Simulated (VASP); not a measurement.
Wanted: the native input for a VASP 6.6.1 run.

* Task: single point
* Functional: r2SCAN
* Potentials or basis: VASP PAW PBE potentials, release 64 (V_sv, W_sv)
* Cutoff: 520 eV
* k mesh: 7 × 7 × 7
* Occupations: fermi-dirac, width 0.1 eV
* Spin: collinear spin, ferromagnetic start
* Starting moments: [2.0, 0.0, 0.0, 0.0] μB
* Dipole correction: no
* Further INCAR settings: ALGO = Normal; EDIFF = 1e-07; NBANDS = 40

Crystal: VW3.

```
V W
1.0
     0.00000    3.12512    3.12512
     3.12512    0.00000    3.12512
     3.12512    3.12512    0.00000
V W
1 3
Direct
  0.00000 0.00000 0.00000
  0.25000 0.25000 0.25000
  0.75000 0.75000 0.75000
  0.50000 0.50000 0.50000
```

The input as run:

POSCAR

```
VW3
1.0
    0.0000000000      3.1251200000      3.1251200000
    3.1251200000      0.0000000000      3.1251200000
    3.1251200000      3.1251200000      0.0000000000
V W
1 3
Direct
    0.0000000000      0.0000000000      0.0000000000
    0.2500000000      0.2500000000      0.2500000000
    0.7500000000      0.7500000000      0.7500000000
    0.5000000000      0.5000000000      0.5000000000
```

INCAR.step1

```
SYSTEM = VW3
ALGO = Normal ; EDIFF = 1E-4
ENCUT = 520 ; GGA = PE
ISMEAR = -1 ; ISPIN = 2
LASPH = .TRUE. ; LCHARG = .FALSE.
LMAXMIX = 4 ; LREAL = .FALSE.
LWAVE = .TRUE. ; MAGMOM = 2 0 0 0
NBANDS = 40 ; NELM = 150
PREC = Accurate ; SIGMA = 0.1
```

INCAR.step2

```
SYSTEM = VW3
ALGO = Normal ; EDIFF = 1E-7
ENCUT = 520 ; ISIF = 2
ISMEAR = -1 ; ISPIN = 2
ISTART = 1 ; LASPH = .TRUE.
LCHARG = .FALSE. ; LMAXMIX = 4
LMIXTAU = .TRUE. ; LORBIT = 11
LREAL = .FALSE. ; LWAVE = .FALSE.
MAGMOM = 2 0 0 0 ; METAGGA = R2SCAN
NBANDS = 40 ; NELM = 150
PREC = Accurate ; SIGMA = 0.1
```

KPOINTS

```
k-points
0
G
  7 7 7
  0 0 0
```

Potentials or basis: VASP PAW PBE potentials, release 64 (V_sv, W_sv).

Launch:

```console
$ cat potpaw_PBE.64/V_sv/POTCAR potpaw_PBE.64/W_sv/POTCAR > POTCAR
$ cp INCAR.step1 INCAR
$ mpirun -np 1 vasp_std > vasp.out
$ cp INCAR.step2 INCAR
$ mpirun -np 1 vasp_std > vasp.out
```

It gave:

* Pressure: 0.5 GPa
* Net moment: 0.00 μB per cell
* Valence electrons inside the program's atomic spheres: V 11.58; W 12.07, 12.14 (each value once)

Caveat: the moments typed at the start vanished in this run; the PAW data sets were made with another functional, which shifts forces and pressure a little.

It took 6 min on 1 thread of Intel(R) Xeon(R) Platinum 8259CL CPU @ 2.50GHz (Skylake/Cascade Lake), with other jobs on the host, peak memory 0.3 GiB.
